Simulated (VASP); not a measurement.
# AlIr (Pm-3m) in VASP: settings compared

Aim: see how the results for AlIr move with the level of theory and the settings. Levels: LDA, PBEsol, PBEsol+D3(BJ). Tasks: relaxation of cell and atoms.

Program: VASP 6.6.1. These are calculated values, not measurements. Logs are shortened: lines on timing, memory, paths and dates and some standing lists are left out, and cuts for length are marked.

## 1. The structure

Symmetry: Pm-3m, No. 221, cubic system. The conventional cell has a = 2.995 Å, b = 2.995 Å, c = 2.995 Å, α = 90.00°, β = 90.00°, γ = 90.00°. Around Al (site symmetry m-3m) lie 8 Ir at 2.59 Å. Around Ir (site symmetry m-3m) lie 8 Al at 2.59 Å.

The cell comes from a database or a generator and needn't be the stable form of this composition.

## 2. Relaxation of cell and atoms, LDA

The input, INCAR:

```
SYSTEM = AlIr
PREC = Accurate
ENCUT = 600
EDIFF = 1E-6
ISMEAR = 1
SIGMA = 0.1
LREAL = .FALSE.
LASPH = .TRUE.
NELM = 80
ALGO = Normal
ISIF = 3
LWAVE = .FALSE.
LCHARG = .FALSE.
IBRION = 2
NSW = 80
EDIFFG = -0.03
```

The input, KPOINTS:

```
regular mesh
0
G
  11 11 11
  0 0 0
```

The input, POSCAR:

```
AlIr
1.0
    2.9945550000      0.0000000000      0.0000000000
    0.0000000000      2.9945550000      0.0000000000
    0.0000000000      0.0000000000      2.9945550000
Al Ir
1 1
Direct
    0.0000000000      0.0000000000      0.0000000000
    0.5000000000      0.5000000000      0.5000000000
```

Potentials or basis: VASP PAW LDA potentials, release 64 (Al, Ir).

The run is started by

```console
> cat potpaw_LDA.64/Al/POTCAR potpaw_LDA.64/Ir/POTCAR > POTCAR
> mpirun -np 1 vasp_std > vasp.out
```

OUTCAR:

```text
SYSTEM = AlIr
   PREC = Accurate
   ENCUT = 600
   EDIFF = 1E-6
   ISMEAR = 1
   LREAL = .FALSE.
   LASPH = .TRUE.
   NELM = 80
   ISIF = 3
   IBRION = 2
   NSW = 80
   EDIFFG = -0.03

 ion  position               nearest neighbor table
   1  0.000  0.000  0.000-   2 2.59   2 2.59   2 2.59   2 2.59   2 2.59   2 2.59   2 2.59   2 2.59

   2  0.500  0.500  0.500-   1 2.59   1 2.59   1 2.59   1 2.59   1 2.59   1 2.59   1 2.59   1 2.59

  LATTYP: Found a simple cubic cell.
 ALAT       =     2.9945550000

  Lattice vectors:

 A1 = (   2.9945550000,   0.0000000000,   0.0000000000)
 A2 = (   0.0000000000,   2.9945550000,   0.0000000000)
 A3 = (   0.0000000000,   0.0000000000,   2.9945550000)

Analysis of symmetry for initial positions (statically):
=====================================================================
 Subroutine PRICEL returns:
 Original cell was already a primitive cell.

 Routine SETGRP: Setting up the symmetry group for a
 simple cubic supercell.

 Subroutine GETGRP returns: Found 48 space group operations
 (whereof 48 operations were pure point group operations)
 out of a pool of 48 trial point group operations.

The static configuration has the point symmetry O_h .

Analysis of symmetry for dynamics (positions and initial velocities):
=====================================================================
 Subroutine PRICEL returns:
 Original cell was already a primitive cell.

 Routine SETGRP: Setting up the symmetry group for a
 simple cubic supercell.

 Subroutine GETGRP returns: Found 48 space group operations
 (whereof 48 operations were pure point group operations)
 out of a pool of 48 trial point group operations.

The dynamic configuration has the point symmetry O_h .

 Subroutine INISYM returns: Found 48 space group operations
 (whereof 48 operations are pure point group operations),
 and found     1 'primitive' translations

----------------------------------------------------------------------------------------

                                     Primitive cell

  volume of cell :      26.8533

  direct lattice vectors                    reciprocal lattice vectors
     2.994555000  0.000000000  0.000000000     0.333939433  0.000000000  0.000000000
     0.000000000  2.994555000  0.000000000     0.000000000  0.333939433  0.000000000
     0.000000000  0.000000000  2.994555000     0.000000000  0.000000000  0.333939433

  length of vectors
     2.994555000  2.994555000  2.994555000     0.333939433  0.333939433  0.333939433

  position of ions in fractional coordinates (direct lattice)
     0.000000000  0.000000000  0.000000000
     0.500000000  0.500000000  0.500000000

  ion indices of the primitive-cell ions
   primitive index   ion index
                 1           1
                 2           2

----------------------------------------------------------------------------------------

 KPOINTS: regular mesh

Automatic generation of k-mesh.
 Grid dimensions read from file:
 generate k-points for:   11   11   11

 Generating k-lattice:

  Cartesian coordinates                     Fractional coordinates (reciprocal lattice)
     0.030358130  0.000000000  0.000000000     0.090909091  0.000000000  0.000000000
     0.000000000  0.030358130  0.000000000     0.000000000  0.090909091  0.000000000
     0.000000000  0.000000000  0.030358130     0.000000000  0.000000000  0.090909091

  Length of vectors
     0.030358130  0.030358130  0.030358130

  Shift w.r.t. Gamma in fractional coordinates (k-lattice)
     0.000000000  0.000000000  0.000000000

 Subroutine IBZKPT returns following result:
 ===========================================

 Found     56 irreducible k-points:

 Following reciprocal coordinates:
            Coordinates               Weight
  0.000000  0.000000  0.000000      1.000000
  0.090909  0.000000  0.000000      6.000000
  0.181818  0.000000  0.000000      6.000000
  0.272727  0.000000  0.000000      6.000000
  0.363636  0.000000  0.000000      6.000000
  0.454545  0.000000  0.000000      6.000000
[... 16 lines left out ...]
  0.181818  0.090909  0.090909     24.000000
  0.272727  0.090909  0.090909     24.000000
 [... further k-points ...]
   k-points           NKPTS =     56   k-points in BZ     NKDIM =     56   number of bands    NBANDS=     10
   number of dos      NEDOS =    301   number of ions     NIONS =      2
   total plane-waves  NPLWV =  13824
   dimension x,y,z NGX =    24 NGY =   24 NGZ =   24
   dimension x,y,z NGXF=    48 NGYF=   48 NGZF=   48
   ions per type =               1   1
   NGX,Y,Z   is equivalent  to a cutoff of  13.32, 13.32, 13.32 a.u.
   NGXF,Y,Z  is equivalent  to a cutoff of  26.65, 26.65, 26.65 a.u.
 SYSTEM =  AlIr
   PREC   = accura    normal or accurate (medium, high low for compatibility)
   ISTART =      0    job   : 0-new  1-cont  2-samecut
   ICHARG =      2    charge: 1-file 2-atom 10-const
   ISPIN  =      1    spin polarized calculation?
   LNONCOLLINEAR =      F non collinear calculations
   LSORBIT =      F    spin-orbit coupling
   LASPH  =      T    aspherical Exc in radial PAW
   ENCUT  =  600.0 eV  44.10 Ry    6.64 a.u.   5.98  5.98  5.98*2*pi/ulx,y,z
   NELM   =     80;   NELMIN=  2; NELMDL= -5     # of ELM steps
   EDIFF  = 0.1E-05   stopping-criterion for ELM
   LREAL  =      F    real-space projection
   EDIFFG = -.3E-01   stopping-criterion for IOM
   NSW    =     80    number of steps for IOM
   IBRION =      2    ionic relax: 0-MD 1-quasi-New 2-CG
   NFREE  =      1    steps in history (QN), initial steepest desc. (CG)
   ISIF   =      3    stress and relaxation
   ISYM   =      2    0-nonsym 1-usesym 2-fastsym
   POTIM  = 0.5000    time-step for ionic-motion
   TEBEG  =    0.0;   TEEND  =   0.0 temperature during run
   PSTRESS=    0.0 pullay stress
   NELECT =      12.0000    total number of electrons
   NUPDOWN=      -1.0000    fix difference up-down
   EMIN   =  10.00;   EMAX   =-10.00  energy-range for DOS
   EFERMI =   0.00;   METHOD = LEGACY
   ISMEAR =     1;   SIGMA  =   0.10  broadening in eV -4-tet -1-fermi 0-gaus
   EFERMI_NEDOS =   21; number of points for ismear=-14 and -15
   IALGO  =     38    algorithm
   IMIX   =      4    mixing-type and parameters
     AMIX     =   0.40;   BMIX     =  1.00
     AMIX_MAG =   1.60;   BMIX_MAG =  1.00
  volume/ion in A,a.u.               =      13.43        90.61
  Fermi-wavevector in a.u.,A,eV,Ry     =   1.251612  2.365203 21.313960  1.566532
  Thomas-Fermi vector in A             =   2.385551
   LORBIT       =      0    0 simple, 1 ext, 2 COOP (PROOUT), +10 PAW based schemes
   GGA     = CA    functional components
   LHFCALC =     F    Hartree Fock is set to
   AEXX    =    0.0000 exact exchange contribution
   IVDW    =     0    specifies the selected vdW correction
   LEPSILON=     F    determine dielectric tensor
   LRPA    =     F    only Hartree local field effects (RPA)
 conjugate gradient relaxation of ions
 non-spin polarized calculation
 Methfessel and Paxton  Order N= 1 SIGMA  =   0.10
  energy-cutoff  :      600.00
  volume of cell :       26.85
 maximum number of plane-waves:       912
 NGX is ok and might be reduce to    24
   NGX = 11   NGY = 11   NGZ = 11

--------------------------------------- Ionic step        1  -------------------------------------------

 number of electron      12.0000000 magnetization

 Free energy of the ion-electron system (eV)
  ---------------------------------------------------
  ext. energy  EPLUGINS =         0.00000000
  ---------------------------------------------------
  free energy    TOTEN  =       -16.45204204 eV

  energy without entropy =      -16.45213042  energy(sigma->0) =      -16.45207150

------------------------ aborting loop because EDIFF is reached ----------------------------------------

  FORCE on cell =-STRESS in cart. coord.  units (eV):
  Direction    XX          YY          ZZ          XY          YZ          ZX
  --------------------------------------------------------------------------------------
  -------------------------------------------------------------------------------------
  Total       -0.8650774     -0.8650774     -0.8650774     -0.0000000     -0.0000000      0.0000000
  in kB      -51.6141345    -51.6141345    -51.6141345     -0.0000000     -0.0000000      0.0000000
  external PRESSURE =     -51.6141345 kB  Pullay stress =       0.0000000 kB
[... 57 lines left out ...]
  energy  without entropy=      -16.4212928827  energy(sigma->0) =      -16.42129030

--------------------------------------- Ionic step        3  -------------------------------------------

 number of electron      12.0000000 magnetization

 Free energy of the ion-electron system (eV)
  ---------------------------------------------------
  ext. energy  EPLUGINS =         0.00000000
  ---------------------------------------------------
  free energy    TOTEN  =       -16.46114639 eV

  energy without entropy =      -16.46119925  energy(sigma->0) =      -16.46116401

 E-fermi :  10.9783     XC(G=0): -12.9058

 val. band max:       10.9335142572   @ k =   0.4545   0.4545   0.0909
 cond. band min:      11.1380293071   @ k =   0.4545   0.3636   0.0000
 fundamental gap:      0.2045150499
 Fermi energy:        10.9783033706

 k-point     1 :       0.0000    0.0000    0.0000
  band No.  band energies     occupation
      1      -1.4243      2.00000
      2       4.9897      2.00000
      3       4.9897      2.00000
      4       9.1834      2.00000
      5       9.1834      2.00000
      6       9.1835      2.00000
      7      15.3034      0.00000
      8      15.3034      0.00000
      9      15.3034      0.00000
     10      21.0232      0.00000
[... 287 lines left out ...]
 k-point    24 :       0.2727    0.0909    0.0909
  band No.  band energies     occupation
      1       0.3296      2.00000
      2       5.2899      2.00000
      3       5.5568      2.00000
      4       7.6637      2.00000
      5       7.7415      2.00000
      6       8.9439      2.00000
      7      12.3443     -0.00000
      8      16.8396      0.00000
      9      16.9054      0.00000
     10      19.6075      0.00000

 [... further k-points ...]
[... 5 lines left out ...]
  --------------------------------------------------------------------------------------
  -------------------------------------------------------------------------------------
  Total       -0.0130878     -0.0130878     -0.0130878      0.0000000      0.0000000     -0.0000000
  in kB       -0.7970797     -0.7970797     -0.7970797      0.0000000      0.0000000     -0.0000000
  external PRESSURE =      -0.7970797 kB  Pullay stress =       0.0000000 kB
[... 17 lines left out ...]
  FREE ENERGIE OF THE ION-ELECTRON SYSTEM (eV)
  ---------------------------------------------------
  free  energy   TOTEN  =       -16.4611463905 eV

  energy  without entropy=      -16.4611992506  energy(sigma->0) =      -16.46116401

 reached required accuracy - stopping structural energy minimisation
```

It took 33 s on 1 thread of Intel Xeon 8259CL, shared host; peak memory 0.15 GiB.

What came out:

- Free energy: -16.4611 eV
- Relaxed volume: 13.15 Å³/atom
- Relaxed cell: a = 2.974 Å, b = 2.974 Å, c = 2.974 Å, α = 90.00°, β = 90.00°, γ = 90.00°
- Space group after relaxing (to 0.05 Å): Pm-3m (No. 221)
- Energy gained by relaxing: 4.6 meV/atom
- Ionic steps: 3
- Pressure after relaxing: -0.1 GPa
- Band gap on the k mesh: none (metal or under the smearing width)

The path:
```csv
step,energy change (eV),largest force (eV/Å),pressure (GPa),volume (Å³)
1,0.0000,0.0000,-5.16,26.85
2,0.0308,0.0000,12.16,25.21
3,-0.0091,0.0000,-0.08,26.31
```

Final structure:
```
Al Ir
1.0
     2.97412    0.00000    0.00000
     0.00000    2.97412    0.00000
     0.00000    0.00000    2.97412
Al Ir
1 1
Direct
  0.00000 0.00000 0.00000
  0.50000 0.50000 0.50000
```

Spin-orbit coupling is left out, which matters for the levels of Ir.

[end of part 1 of 2]
